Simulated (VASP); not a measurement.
The cell holds one Rh (fcc) (111) slab, with vacuum along c, ions free to move until forces fall under 0.03 eV/Å, no reconstruction beyond this cell, dipole correction on.

```
CELL_PARAMETERS angstrom
      2.70805     0.00000     0.00000
     -1.35403     2.34524     0.00000
      0.00000     0.00000    30.59529
ATOMIC_POSITIONS crystal
  Rh 0.00000 0.00000 0.28459
  Rh 0.66667 0.33333 0.35547
  Rh 0.33333 0.66667 0.42718
  Rh 0.00000 0.00000 0.50000
  Rh 0.66667 0.33333 0.57282
  Rh 0.33333 0.66667 0.64453
  Rh 0.00000 0.00000 0.71541
```

The numbers are results of PBE GGA, VASP's PBE PAW potentials (set 64) (plane waves; VASP), not measurements. Numerical set-up: 400 eV cut-off, 12×12×1 Γ-centred mesh, first-order Methfessel-Paxton smearing of 0.10 eV, potentials Rh_pv.

Slab and bulk use different k-meshes, so the surface energy is good to a few per cent at best.

Task: Predict its surface energy, work function, band gap (on the k-mesh).

Result: 
- surface energy = 2.03 J/m²
- work function = 5.17 eV
- band gap (on the k-mesh) = none (metal, semimetal or under 0.01 eV)

Measured: work function 5.46 eV (computed value off by -0.29 eV), as given by Abhirup Patra et al., Proceedings of the National Academy of Sciences (2017), arXiv:1702.08515.

The cell is a thin slab with vacuum, built from Rh (fcc): (111) face.
